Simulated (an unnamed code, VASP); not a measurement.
# Lu4P4NO15: VASP beside the unnamed code

Wanted: the spread between two codes on one cell, functional and k mesh. The cell is taken from a series of runs on this material, whose earlier steps may have relaxed, scaled, displaced or heated it; both programs get it as it stands.

Program: the unnamed code. Level of theory: plane waves, with VASP 6.6.1 beside it; PBE0. Results are calculated unless marked as measured.

### Step 1. The starting structure

The cell holds 24 atoms: 4 Lu, 4 P, 15 O and 1 N. Cell: a = 4.552 Å, b = 6.113 Å, c = 8.877 Å, α = 83.4°, β = 75.1°, γ = 111.9°. It derives from LuPO4. Nearest the centre at fractional (0.869, 0.147, 0.942): N24 at 0.40 Å, P6 at 1.40 Å, Lu2 at 2.03 Å, O16 at 2.19 Å, O11 at 2.27 Å, O20 at 2.38 Å, O10 at 2.53 Å, Lu3 at 2.57 Å.

### Step 2. The unnamed code: single point, PBE0

The unnamed code runs on its default PAW (the set named soft_2) files.

A single point takes one fixed geometry, so differences don't come from the geometry; what else differs is listed under the comparison.

Contents of input.yaml:

```yaml
crystal:
  lattice:
    - [0.0, 4.552, 0.0]
    - [2.276, -2.276, -5.1965]
    - [-6.828, 2.276, -5.1965]
  atoms:
    - { symbol: Lu, position: [0.2512924982, 0.7487583831, 0.2518897021] }
    - { symbol: Lu, position: [0.7481207303, 0.2497861131, 0.7482949945] }
    - { symbol: Lu, position: [0.6293008903, 0.3790618523, 0.1234913378] }
    - { symbol: Lu, position: [0.1260424265, 0.875536333, 0.6232986208] }
    - { symbol: P, position: [0.5004314376, 0.4991470497, 0.5001314845] }
    - { symbol: P, position: [0.0131495098, 0.0027208596, -0.0016266399] }
    - { symbol: P, position: [0.8744922031, 0.1246570575, 0.374173206] }
    - { symbol: P, position: [0.3707433207, 0.6261105074, 0.8757322424] }
    - { symbol: O, position: [0.6522772633, 0.0745190146, 0.2688395329] }
    - { symbol: O, position: [0.1469118317, 0.5744700539, 0.7704229625] }
    - { symbol: O, position: [0.7058531275, 0.7642704308, 0.0830354948], spin: 0.05 }
    - { symbol: O, position: [0.2019480884, 0.2576781428, 0.5845415926] }
    - { symbol: O, position: [0.0118043269, 0.9376482927, 0.4029362342] }
    - { symbol: O, position: [0.496843953, 0.4320721468, 0.9051934255] }
    - { symbol: O, position: [0.7201671512, 0.5064582433, 0.3368758536] }
    - { symbol: O, position: [0.226310612, 0.0011789053, 0.8354993931] }
    - { symbol: O, position: [0.2332443275, 1.0470879026, 0.1060584548] }
    - { symbol: O, position: [0.7179921592, 0.5511016849, 0.6074789691] }
    - { symbol: O, position: [0.1730791212, 0.3654964018, 0.2896829072] }
    - { symbol: O, position: [0.6749333758, 0.8627687391, 0.7888917923] }
    - { symbol: O, position: [0.3592772142, 0.6843118632, 0.4729633389] }
    - { symbol: "N", position: [0.8629350229, 0.1929672071, 0.9698530305], spin: 0.42 }
    - { symbol: O, position: [0.1582505746, 0.6256464369, 0.0387584419] }
    - { symbol: O, position: [0.6557192441, 0.1191519086, 0.5371293478] }
magnetization:
  spin_polarized: true
  initial_magnetization: 1
  spin_locking: { lock_magnetization: hard }
kpoints:
  mp_grid: { grid: [2, 2, 1] }
scf:
  lower_state_search: "off"
  occupations: { method: fermi_dirac, width: 0.01 }
hamiltonian:
  xc: pbe0
output:
  efg:
    contact_densities: true
    quadrupole_moments_barn: { Lu: 3.49, O: -0.02558, "N": 0.02044 }
  forces: true
```

Started as:

```
$ dft run input.yaml --threads 4 --pin off --max-ram 9216MiB --backend cpu --events-out ev --progress --plain --runs-dir out
```

Numbers of over 12 decimals in the logs are rounded to 6 here.

The program printed:

```text
Lu: output.efg is read without spin–orbit coupling, which moves field gradients at and beside such atoms by some per cent and up to a factor of two; PAW files take it under magnetization.noncollinear and magnetization.spin_orbit
Engine: dft, x86_64-unknown-linux-gnu
Pseudopotentials: kind: paw
Pseudopotential: Lu, paw, valence charge 25, recommended cutoff 420 eV (normal), Lu.paw
Pseudopotential: P, paw, valence charge 5, recommended cutoff 420 eV (normal), P.paw
Pseudopotential: O, paw, valence charge 6, recommended cutoff 420 eV (normal), O.paw
Pseudopotential: N, paw, valence charge 5, recommended cutoff 420 eV (normal), N.paw
Functional definition: PBE0
  parameter a = 0.25
  parameter kappa = 0.804
  parameter beta = 0.066725
  exchange = (1 - a)*pbe_x(kappa = kappa, mu = beta*pi^2/3) + a*exact_x
  correlation = pbe_c(beta = beta)
Crystal: 24 atoms, lattice volume = 215.350 Å³
Basis set: ecut = 420 eV, 4239 PW (Γ), exchange–correlation on 64×90×120 points (8 copies of the dense FFT grid, shifted against one another)
Bands: 132, of which v1, the nominal top of the filled ones, is band 108 counted from 1 (107 counted from 0)
Symmetry: 1 space group operations
Space group: P1 (ITA 1), of the structure as read, at distance tolerance 6.0e-5 Å
Magnetic group: BNS 1.1 (UNI 1), of the structure as read, at distance tolerance 6.0e-5 Å
k-points: 4
Non-local potential: Lu, projectors of the file, l = 0: 3, l = 1: 2, l = 2: 2, l = 3: 3
Non-local potential: P, projectors of the file, l = 0: 2, l = 1: 2, l = 2: 2
Non-local potential: O, projectors of the file, l = 0: 2, l = 1: 2, l = 2: 1
Non-local potential: N, projectors of the file, l = 0: 2, l = 1: 2, l = 2: 1
PAW form: soft (Blöchl's): semilocal exchange-correlation on the pseudo side does not see the compensation charge
PAW frozen core: Lu, regenerated for the run's functional, and the local potential with it (the file was generated under x = pbe(κ = 0.804, μ = 0.219515), c = pbe(β = 0.066725))
PAW frozen core: P, regenerated for the run's functional, and the local potential with it (the file was generated under x = pbe(κ = 0.804, μ = 0.219515), c = pbe(β = 0.066725))
PAW frozen core: O, regenerated for the run's functional, and the local potential with it (the file was generated under x = pbe(κ = 0.804, μ = 0.219515), c = pbe(β = 0.066725))
PAW frozen core: N, regenerated for the run's functional, and the local potential with it (the file was generated under x = pbe(κ = 0.804, μ = 0.219515), c = pbe(β = 0.066725))
PAW one-centre angular grid: Lu, 590 points (default); XC on 64 Gauss nodes
PAW one-centre angular grid: P, 110 points (default); XC on 64 Gauss nodes
PAW one-centre angular grid: O, 110 points (default); XC on 64 Gauss nodes
PAW one-centre angular grid: N, 110 points (default); XC on 64 Gauss nodes
Initial density: superposition of atomic densities (chi_scale 0.1, normalization cell, long waves kept (reshape's long-wave potential 0.21 eV rms))
Starting moments: Σ|m| = 1 μB on 24 of 24 sites
Initial wavefunctions: pseudopotential atomic-orbital guess
Functional: x = pbe(κ = 0.804, μ = 0.219515), c = pbe(β = 0.066725), warm-up for x = 0.75 pbe(κ = 0.804, μ = 0.219515) + 0.25 exact, c = pbe(β = 0.066725)
iter 1 solved again at ethr=3.98e-2 eV; its pass at ethr=1.00e-1 eV (dr2=8.55e1 eV) is discarded
SCF iter   1: F=—  HF=-70896.219680 eV  |F-HF|=—  |Δ(HF+E_count)|=         —  Δρ=7.86e-2 (↑7.28e-2 ↓7.86e-2)  dr2=8.55e1  dr2_m=1.79e-1  M=1.000 μB ∫|m|=1.057 μB  β_m=0.30  ethr=3.98e-2  ⟨swp⟩=2.0  Hψ=5360  notcnv=0
preconditioner: auto → none  [insulator: Δε(μ)=0.044 eV  Ē_g=17.406 eV  σ=0.010 eV  W_gap=0.78  n_scr=70 (ndim 8)  ℏωp=36.4 eV  f_vac=0.000  D(μ)=6.97/eV (n_scr^D=56)]
SCF iter   2: F=—  HF=-70872.521923 eV  |F-HF|=—  |Δ(HF+E_count)|=    2.37e1  Δρ=4.57e-2 (↑3.53e-2 ↓4.57e-2)  dr2=1.39e1  dr2_m=2.80e-1  M=1.000 μB ∫|m|=1.052 μB  β_m=0.32  ethr=3.98e-2  ⟨swp⟩=5.5  Hψ=2633  notcnv=0
SCF iter   3: F=—  HF=-70869.710741 eV  |F-HF|=—  |Δ(HF+E_count)|=    2.81e0  Δρ=2.22e-2 (↑2.00e-2 ↓2.22e-2)  dr2=1.94e0  dr2_m=1.31e-1  M=1.000 μB ∫|m|=1.044 μB  β_m=0.36  ethr=6.47e-3  ⟨swp⟩=6.5  Hψ=3176  notcnv=0
SCF iter   4: F=—  HF=-70869.398466 eV  |F-HF|=—  |Δ(HF+E_count)|=   3.12e-1  Δρ=1.38e-2 (↑1.10e-2 ↓1.38e-2)  dr2=4.89e-1  dr2_m=6.40e-2  M=1.000 μB ∫|m|=1.051 μB  β_m=0.41  ethr=9.03e-4  ⟨swp⟩=5.5  Hψ=2828  notcnv=0  defer=2
SCF iter   5: F=—  HF=-70869.507696 eV  |F-HF|=—  |Δ(HF+E_count)|=   1.09e-1  Δρ=6.20e-3 (↑5.37e-3 ↓6.20e-3)  dr2=7.74e-2  dr2_m=1.72e-2  M=1.000 μB ∫|m|=1.057 μB  β_m=0.50  ethr=2.28e-4  ⟨swp⟩=6.2  Hψ=2943  notcnv=0  defer=6
[...]
atom   4  Lu V_zz =    -8.090254   η = 0.2254   by run symmetry: allowed   C_q = -682.7189 MHz
            electrostatic potential = -13874.028462 V   contact ρ = 6950717.532397 e/Å³   contact ρ_s (e/Å³): all electrons +0.094599, valence +0.095931
  atom   5  P  V_zz =    +1.437405   η = 0.0742   by run symmetry: allowed
            electrostatic potential = -1497.682802 V   contact ρ = 15990.633457 e/Å³   contact ρ_s (e/Å³): all electrons +0.000907, valence +0.000896
  atom   6  P  V_zz =    -3.154961   η = 0.4673   by run symmetry: allowed
            electrostatic potential = -1498.069276 V   contact ρ = 15991.730503 e/Å³   contact ρ_s (e/Å³): all electrons -0.335938, valence -0.332183
  atom   7  P  V_zz =    +1.530171   η = 0.0184   by run symmetry: allowed
            electrostatic potential = -1497.729861 V   contact ρ = 15990.638109 e/Å³   contact ρ_s (e/Å³): all electrons -0.000893, valence -0.000884
  atom   8  P  V_zz =    +1.378278   η = 0.4860   by run symmetry: allowed
            electrostatic potential = -1497.650016 V   contact ρ = 15990.712466 e/Å³   contact ρ_s (e/Å³): all electrons -0.009069, valence -0.008459
  atom   9  O  V_zz =    +9.348965   η = 0.3865   by run symmetry: allowed   C_q = -5.7825 MHz
            electrostatic potential = -629.839895 V   contact ρ = 2151.477312 e/Å³   contact ρ_s (e/Å³): all electrons +0.076291, valence +0.093615
  atom  10  O  V_zz =    +9.078865   η = 0.4518   by run symmetry: allowed   C_q = -5.6155 MHz
            electrostatic potential = -629.674733 V   contact ρ = 2151.594065 e/Å³   contact ρ_s (e/Å³): all electrons +0.158308, valence +0.222674
  atom  11  O  V_zz =    +9.278826   η = 0.4238   by run symmetry: allowed   C_q = -5.7392 MHz
            electrostatic potential = -629.696844 V   contact ρ = 2151.684857 e/Å³   contact ρ_s (e/Å³): all electrons +0.164555, valence +0.255645
  atom  12  O  V_zz =    +9.477296   η = 0.3724   by run symmetry: allowed   C_q = -5.8619 MHz
            electrostatic potential = -629.796884 V   contact ρ = 2151.410463 e/Å³   contact ρ_s (e/Å³): all electrons +0.002042, valence +0.002564
  atom  13  O  V_zz =    +9.505018   η = 0.3960   by run symmetry: allowed   C_q = -5.8791 MHz
            electrostatic potential = -629.845700 V   contact ρ = 2151.324894 e/Å³   contact ρ_s (e/Å³): all electrons -0.000404, valence +0.000020
  atom  14  O  V_zz =    +8.789844   η = 0.3224   by run symmetry: allowed   C_q = -5.4367 MHz
            electrostatic potential = -629.720717 V   contact ρ = 2151.715057 e/Å³   contact ρ_s (e/Å³): all electrons +0.104233, valence +0.168671
  atom  15  O  V_zz =    +9.454457   η = 0.3506   by run symmetry: allowed   C_q = -5.8478 MHz
            electrostatic potential = -629.806808 V   contact ρ = 2151.372043 e/Å³   contact ρ_s (e/Å³): all electrons +0.002547, valence +0.003572
  atom  16  O  V_zz =    +9.179638   η = 0.4023   by run symmetry: allowed   C_q = -5.6778 MHz
            electrostatic potential = -629.825769 V   contact ρ = 2151.506120 e/Å³   contact ρ_s (e/Å³): all electrons +0.009526, valence +0.033265
  atom  17  O  V_zz =    +9.293952   η = 0.2367   by run symmetry: allowed   C_q = -5.7485 MHz
            electrostatic potential = -629.796371 V   contact ρ = 2151.575236 e/Å³   contact ρ_s (e/Å³): all electrons +0.179192, valence +0.221804
  atom  18  O  V_zz =    +9.412545   η = 0.3474   by run symmetry: allowed   C_q = -5.8219 MHz
            electrostatic potential = -629.830661 V   contact ρ = 2151.385108 e/Å³   contact ρ_s (e/Å³): all electrons -0.000965, valence +0.000196
  atom  19  O  V_zz =    +9.430432   η = 0.3729   by run symmetry: allowed   C_q = -5.8329 MHz
            electrostatic potential = -629.822884 V   contact ρ = 2151.409946 e/Å³   contact ρ_s (e/Å³): all electrons -0.007634, valence -0.007903
  atom  20  O  V_zz =    +9.678429   η = 0.3453   by run symmetry: allowed   C_q = -5.9863 MHz
            electrostatic potential = -629.843821 V   contact ρ = 2151.458152 e/Å³   contact ρ_s (e/Å³): all electrons +0.026751, valence +0.033706
  atom  21  O  V_zz =    +9.419965   η = 0.3752   by run symmetry: allowed   C_q = -5.8265 MHz
            electrostatic potential = -629.809618 V   contact ρ = 2151.304754 e/Å³   contact ρ_s (e/Å³): all electrons +0.001441, valence +0.001746
  atom  22  N  V_zz =   +10.400367   η = 0.7430   by run symmetry: allowed   C_q = +5.1402 MHz
            electrostatic potential = -522.187943 V   contact ρ = 1413.651261 e/Å³   contact ρ_s (e/Å³): all electrons +0.470847, valence +1.247820
  atom  23  O  V_zz =    +9.452785   η = 0.3929   by run symmetry: allowed   C_q = -5.8468 MHz
            electrostatic potential = -629.820216 V   contact ρ = 2151.416663 e/Å³   contact ρ_s (e/Å³): all electrons +0.010353, valence +0.021211
  atom  24  O  V_zz =    +9.346305   η = 0.3688   by run symmetry: allowed   C_q = -5.7809 MHz
            electrostatic potential = -629.865365 V   contact ρ = 2151.362230 e/Å³   contact ρ_s (e/Å³): all electrons -0.003602, valence -0.000677
--- Band table (eV; the first three rows and the last of 8) ---
  k-point 0 ↑: bands = [... 104 lower, 10.9669, 11.1895, 11.4832, 11.5537, 20.7884]
  k-point 1 ↑: bands = [... 104 lower, 11.0159, 11.1363, 11.4048, 11.6100, 20.9047]
  k-point 2 ↑: bands = [... 104 lower, 10.8286, 11.0815, 11.2181, 11.5737, 20.6790]
  k-point 3 ↓: bands = [... 104 lower, 10.8892, 10.9926, 11.8122, 15.9082, 20.8862]
  guard bands above this table: 23 of the run's 132 bands. The solve was not asked for them (output.publish_guard_bands: true or output.eigenvalues: true publishes all)
```

It took 87 s on 4 threads of Intel Xeon Platinum 8488C (Sapphire Rapids), shared host; peak memory 2.1 GiB.

In the SCF lines HF is the Harris–Foulkes energy and dr2 the Hartree energy of the density residual, in eV; the loop may stop once dr2 is under the threshold and the program's other checks hold. Hψ counts applications of the Hamiltonian.

(Continued in part 2 of 2.)

[Lines on the potential files, build, host, timing and source positions are cut from VASP's logs without a mark.]

[Logs are printed without paths, hosts, clocks, repeated set-up lines and the standing remarks that a program may print on its own settings, such as how far it seeks lower states.]

[Hosts, paths, dates, database ids (printed as entryN), source tags and the programs' standing remarks are cut or masked in the printed files.]

[VASP runs that did not converge can be left out without a line of their own.]
